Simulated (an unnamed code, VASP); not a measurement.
# Cross-check of Sn4Pd between VASP and the unnamed code, part 2 of 2

Wanted: the spread between two codes on one cell, functional and k mesh.  The cell comes out of the VASP series on this material, whose earlier steps may have relaxed, scaled or displaced it; both programs get it as it stands.

VASP 6.6.1 and the unnamed code.

So far: The starting structure; VASP: zone-centre phonons, PBE with D3(BJ).

## 3. The unnamed code: zone-centre phonons, PBE with D3(BJ)

Level of this step: the unnamed code beside VASP: Kohn-Sham DFT, plane waves, PBE with D3(BJ) (unnamed code).

The unnamed code runs on its default PAW (the set named soft_2) files.

The same cell, functional, mesh and smearing now go to the unnamed code, which takes its cutoff from its data sets.

Input file input.yaml:

```yaml
crystal:
  lattice:
    - [3.23781762, -5.78584988, 0.0]
    - [3.23781762, 5.78584988, 0.0]
    - [0.0, 0.0, 6.33514118]
  atoms:
    - { symbol: Sn, position: [0.041779275, 0.29799061, 0.830238114] }
    - { symbol: Sn, position: [0.70200939, 0.958220725, 0.169761886] }
    - { symbol: Sn, position: [0.541779275, 0.79799061, 0.669761886] }
    - { symbol: Sn, position: [0.20200939, 0.458220725, 0.330238114] }
    - { symbol: Sn, position: [0.458220725, 0.20200939, 0.669761886] }
    - { symbol: Sn, position: [0.79799061, 0.541779275, 0.330238114] }
    - { symbol: Sn, position: [0.958220725, 0.70200939, 0.830238114] }
    - { symbol: Sn, position: [0.29799061, 0.041779275, 0.169761886] }
    - { symbol: Pd, position: [0.5, 0.5, 0.0] }
    - { symbol: Pd, position: [0.0, 0.0, 0.5] }
hamiltonian:
  xc: pbe
  pseudopotentials: { kind: paw }
  dispersion: d3bj
kpoints:
  mp_grid: { grid: [6, 6, 5] }
scf:
  occupations: { method: methfessel_paxton, width: 0.2 }
phonons:
  method: dfpt
  qpoints: [[0, 0, 0]]
```

Launch:

```bash
$ dft run input.yaml --threads 4 --pin off --max-ram 9216MiB --backend cpu --events-out ev --progress --plain --runs-dir out
```

Numbers of over 12 decimals in the logs are rounded to 6 here.

The log of the run:

```text
Engine: dft, aarch64-unknown-linux-gnu
Pseudopotentials: kind: paw
Pseudopotential: Sn, paw, valence charge 14, recommended cutoff 420 eV (normal), Sn.paw
Pseudopotential: Pd, paw, valence charge 18, recommended cutoff 420 eV (normal), Pd.paw
Functional definition: PBE
  parameter kappa = 0.804
  parameter beta = 0.066725
  exchange = pbe_x(kappa = kappa, mu = beta*pi^2/3)
  correlation = pbe_c(beta = beta)
Crystal: 10 atoms, lattice volume = 237.359 Å³
Basis set: ecut = 420 eV, 4637 PW (Γ), exchange–correlation on 96×96×96 points (8 copies of the dense FFT grid, shifted against one another)
Bands: 89, of which v1, the nominal top of the filled ones, is band 74 counted from 1 (73 counted from 0)
Symmetry: 8 space group operations
k-points: 92 of 180 (irreducible under 1 space group operation, time reversal used)
Non-local potential: Sn, projectors of the file, l = 0: 2, l = 1: 2, l = 2: 2, l = 3: 2
Non-local potential: Pd, projectors of the file, l = 0: 2, l = 1: 2, l = 2: 2, l = 3: 1
PAW form: soft (Blöchl's): semilocal exchange-correlation on the pseudo side does not see the compensation charge
PAW one-centre angular grid: Sn, 590 points (default); XC on 64 Gauss nodes
PAW one-centre angular grid: Pd, 590 points (default); XC on 64 Gauss nodes
Initial density: superposition of atomic densities (neutral atoms: chi_scale 0, normalization atom), corrected by the library's trained network
Initial wavefunctions: pseudopotential atomic-orbital guess
Functional: x = pbe(κ = 0.804, μ = 0.219515), c = pbe(β = 0.066725)
SCF iter   1: F=—  HF=-62145.962482 eV  |F-HF|=—  |Δ(HF+E_count)|=         —  Δρ=2.00e-3  dr2=6.09e-3  ethr=1.77e-3  ⟨swp⟩=6.4  Hψ=32425  notcnv=0
preconditioner: auto → Kerker (q_TF=auto, 2.522 Å⁻¹)  [metal: Δε(μ)=0.011 eV  Ē_g=17.772 eV  σ=0.200 eV  W_gap=0.05  n_scr=70 (ndim 8)  ℏωp=27.7 eV  f_vac=0.000  D(μ)=3.84/eV (n_scr^D=20)]
SCF iter   2: F=—  HF=-62145.964024 eV  |F-HF|=—  |Δ(HF+E_count)|=   1.54e-3  S|Δr|=    0.00e0  Δρ=1.20e-3  dr2=2.34e-3  ethr=4.11e-6  ⟨swp⟩=3.0  Hψ=16919  notcnv=0
SCF iter   3: F=—  HF=-62145.964580 eV  |F-HF|=—  |Δ(HF+E_count)|=   5.56e-4  S|Δr|=    0.00e0  Δρ=1.98e-4  dr2=1.01e-4  ethr=1.58e-6  ⟨swp⟩=2.0  Hψ=10008  notcnv=0
SCF iter   4: F=—  HF=-62145.964581 eV  |F-HF|=—  |Δ(HF+E_count)|=   1.69e-6  S|Δr|=    0.00e0  Δρ=7.26e-5  dr2=9.92e-6  ethr=6.82e-8  ⟨swp⟩=3.0  Hψ=14554  notcnv=0
SCF iter   5: F=—  HF=-62145.964494 eV  |F-HF|=—  |Δ(HF+E_count)|=   8.71e-5  S|Δr|=    0.00e0  Δρ=1.85e-5  dr2=1.22e-6  ethr=6.70e-9  ⟨swp⟩=2.0  Hψ=9998  notcnv=0
SCF iter   6: F=—  HF=-62145.964494 eV  |F-HF|=—  |Δ(HF+E_count)|=   8.91e-8  S|Δr|=    0.00e0  Δρ=5.71e-6  dr2=1.35e-7  ethr=8.23e-10  ⟨swp⟩=2.2  Hψ=14047  notcnv=0
SCF iter   7: F=—  HF=-62145.964494 eV  |F-HF|=—  |Δ(HF+E_count)|=   1.21e-8  S|Δr|=    0.00e0  Δρ=1.60e-6  dr2=1.43e-8  ethr=9.15e-11  ⟨swp⟩=3.0  Hψ=15272  notcnv=0
SCF iter   8: F=—  HF=-62145.964494 eV  |F-HF|=—  |Δ(HF+E_count)|=   1.48e-9  S|Δr|=    0.00e0  Δρ=5.49e-7  dr2=9.12e-10  ethr=9.63e-12  ⟨swp⟩=2.9  Hψ=14224  notcnv=0
SCF iter   9: F=—  HF=-62145.964494 eV  |F-HF|=—  |Δ(HF+E_count)|=  8.00e-11  S|Δr|=    0.00e0  Δρ=1.76e-7  dr2=1.12e-10  ethr=1.00e-12  ⟨swp⟩=3.0  Hψ=13847  notcnv=0
SCF iter  10: F=—  HF=-62145.964494 eV  |F-HF|=—  |Δ(HF+E_count)|=  2.18e-11  S|Δr|=    0.00e0  Δρ=6.85e-8  dr2=2.20e-11  ethr=1.00e-12  ⟨swp⟩=1.0  Hψ=7606  notcnv=0
SCF iter  11: F=-62145.964494 eV  HF=-62145.964494 eV  |F-HF|=1.46e-11  |Δ(HF+E_count)|=  2.91e-11  S|Δr|=    0.00e0  Δρ=2.38e-8  dr2=1.54e-12  ethr=1.00e-12  ⟨swp⟩=11.1  Hψ=41247  notcnv=0
SCF 1 converged in 11 iterations: F = -62145.964494 eV  dr2 = 1.54e-12
  greatest PAW one-centre occupation: 0.999 electrons in one spin orbital (limit 2), on the Pd atom at site 9 (counted from 0), in its partial waves of l = 0
DFPT response loops at Γ: preconditioner auto → Kerker (q_TF=auto, 2.522 Å⁻¹) (partly filled bands, converged f_vac=0.000); β = 1.00, the filter's whole step (`scf.mixing.beta` (0.50) is not read by the response loops under this deck's `scf.mixing.preconditioner`; to damp them name `kerker` or `kerker_dos`, under which they read `scf.mixing.beta`, and type it under 1.00, their step now; both keys bind the ground state too); Broyden in place of MSR1
SCF converged after 11 iterations
Stability not checked: this state was not tested for a lower state beside it, because cold or Methfessel-Paxton smearing, or corrected tetrahedra, fill the levels in a way that the test cannot read (fill_not_monotonic; see scf.lower_state_search)
Free energy (F): -62145.964494 eV
Harris-Foulkes:  -62145.964494 eV  (|F-HF|=1.46e-11)
Internal energy: -62145.965326 eV  (E = F + TS)
E sigma→0 (E₀):  -62145.964702 eV
Entropy (-TS):   0.000831 eV (0.083 meV/atom)
Fermi energy:    12.569351 eV
--- Per-component energies (eV) ---
  E_band       = -1029.059624
  E_kinetic    = 2526.332850
  E_local      = -11895.023281  (includes V_loc(G=0)·N_el)
  E_nonlocal   = 174.329412
  E_hartree    = 6432.424460
  E_xc         = -3401.748939
  E_vxc        = -1197.008829  (∫ρ·V_xc dr)
  E_paw        = -40591.941972  (= ΣΔE_a)
  E_vpaw       = -3502.539162  (= ΣTr[D̂ρ^β])
  E_aug_tail   = 0.000419  (compensation charges beyond the density's cutoff)
  E_ewald      = -15385.967281
  E_disp       = -4.370993  (pairwise vdW)
  E_smearing   = 0.000831  (= −TS)
  E_closure    = 0.000000  (closes the sum)
  Σ components = -62145.964494   (vs F -62145.964494, Δ=0.00e0)
--- Band table (eV; the first three rows and the last of 92) ---
  k-point 0: bands = [... 70 lower, 10.5425, 10.7492, 11.7311, 12.1485, 12.3748, 12.4559, 12.5380, 12.8738, ... 11 higher]
  k-point 1: bands = [... 70 lower, 10.2428, 10.2732, 11.0897, 12.5815, 13.0375, 13.2369, 13.2401, 14.1098, ... 11 higher]
  k-point 2: bands = [... 70 lower, 10.0981, 10.1362, 10.8743, 12.5878, 14.2477, 14.4823, 14.8741, 15.3807, ... 11 higher]
  k-point 91: bands = [... 70 lower, 11.6705, 11.8823, 12.0187, 12.5700, 13.0422, 13.0440, 13.5895, 13.7252, ... 11 higher]
--- Phonons (Γ-DFPT): 6 representative perturbations + reference, on 92 of 180 k-points (Σ response iterations 22) ---
  k mesh reduced under 1 symmetry operation, with k and −k counted as one. Each operation leaves every solved perturbation unchanged. A smaller set is not used because it would not reduce the number of displacements times k-points to solve
  ASR residual: 1.606e-4 → 0.000e0 eV/Å²; symmetrization residual: 8.083e-5 eV/Å²
  pairwise dispersion correction: d3bj (s6 = 1.0, s8 = 0.7875, a1 = 0.4289, a2_bohr = 4.4407), with the weights of each atom's references fixed at the reference crystal's, and the forces and stress that the weights' published response gives there kept as a pressure on the atom's counted neighbours (hamiltonian.dispersion)
  ASR residual per site (eV/Å²): 7.34e-5 7.34e-5 7.34e-5 7.34e-5 7.34e-5 7.34e-5 7.34e-5 7.34e-5 1.61e-4 1.61e-4
  Γ frequencies (cm⁻¹): 0.00 0.00 0.00 40.16 58.29 61.21 68.55 74.70 78.44 79.75 80.73 82.34 82.65 82.68 95.75 96.26 99.90 101.81 117.42 120.59 136.35 136.67 141.84 142.85 144.25 150.68 152.90 156.31 163.20 165.96
  non-analytic LO–TO correction: not included (Born effective charges unavailable; polar crystals: no LO–TO splitting at Γ)
--- Phonons (arbitrary-q DFPT): 1 explicit q-point ---
  q = [0, 0, 0] (of the zone-centre solve; hermiticity 2.06e-5, symmetrization 2.52e-6): -0.00 -0.00 -0.00 40.16 58.29 61.21 68.55 74.70 78.44 79.75 80.73 82.34 82.65 82.68 95.75 96.26 99.90 101.81 117.42 120.59 136.35 136.67 141.84 142.85 144.25 150.68 152.90 156.31 163.20 165.96
  sum rule: each row above includes the acoustic sum rule's correction from the zone centre's row sums; it moved no ω² by more than (0.64 cm⁻¹)²
```

The job ended after 10 min (4 threads of Arm Neoverse V1, shared host; peak memory 5.7 GiB; 40 min of CPU time).

Reading the cycles: dr2 is the Hartree energy of the density residual (eV), the measure of convergence; HF is the Harris–Foulkes estimate of the energy, which meets the free energy F at convergence.

## 4. Differences

Known differences besides the PAW data sets themselves: the data sets hold 148 valence electrons in the unnamed code (default PAW (the set named soft_2) files) and 132 in VASP; the cutoff is 420 eV in the unnamed code and 400 eV in VASP; the unnamed code takes the dispersion share of the force constants at frozen C6 weights, VASP differentiates the full forces; VASP uses finite displacements, the unnamed code perturbation theory. Total energies have different zeros and are not compared.

The two programs side by side:

```
      quantity  unnamed  VASP  difference
 mode 4 (cm⁻¹)    40.2   40.3        -0.1
 mode 5 (cm⁻¹)    58.3   58.3     -0.09 %
 mode 6 (cm⁻¹)    61.2   61.3     -0.15 %
 mode 7 (cm⁻¹)    68.5   68.6     -0.04 %
 mode 8 (cm⁻¹)    74.7   74.7     -0.04 %
 mode 9 (cm⁻¹)    78.4   78.5     -0.07 %
mode 10 (cm⁻¹)    79.8   79.8     -0.09 %
mode 11 (cm⁻¹)    80.7   80.9     -0.16 %
mode 12 (cm⁻¹)    82.3   82.5     -0.18 %
mode 13 (cm⁻¹)    82.7   82.6     +0.05 %
mode 14 (cm⁻¹)    82.7   82.8     -0.19 %
mode 15 (cm⁻¹)    95.8   95.9     -0.16 %
mode 16 (cm⁻¹)    96.3   96.4     -0.10 %
mode 17 (cm⁻¹)    99.9   99.9     -0.01 %
mode 18 (cm⁻¹)   101.8  101.9     -0.09 %
mode 19 (cm⁻¹)   117.4  117.5     -0.04 %
mode 20 (cm⁻¹)   120.6  120.6     -0.01 %
mode 21 (cm⁻¹)   136.3  136.5     -0.10 %
mode 22 (cm⁻¹)   136.7  137.0     -0.24 %
mode 23 (cm⁻¹)   141.8  142.0     -0.14 %
mode 24 (cm⁻¹)   142.8  142.9     -0.03 %
mode 25 (cm⁻¹)   144.2  144.3     -0.02 %
mode 26 (cm⁻¹)   150.7  151.0     -0.23 %
mode 27 (cm⁻¹)   152.9  153.3     -0.24 %
mode 28 (cm⁻¹)   156.3  156.8     -0.29 %
mode 29 (cm⁻¹)   163.2  163.5     -0.17 %
```

## 5. What came out

```yaml
difference_in_mode_4_zone_centre_phonons_pbe_with_d3_bj: -0.13 cm⁻¹
```

In words: The difference in mode 4 is -0.13 cm⁻¹ (zone-centre phonons, PBE with D3(BJ)). How closely two codes agree says nothing of how well the functional describes the real material.

[Lines on the potential files, build, host, timing and source positions are cut from VASP's logs without a mark.]

[Logs are printed without paths, hosts, clocks, repeated set-up lines and the standing remarks that a program may print on its own settings, such as how far it seeks lower states.]

[Hosts, paths, dates, database ids (printed as entryN), source tags and the programs' standing remarks are cut or masked in the printed files.]
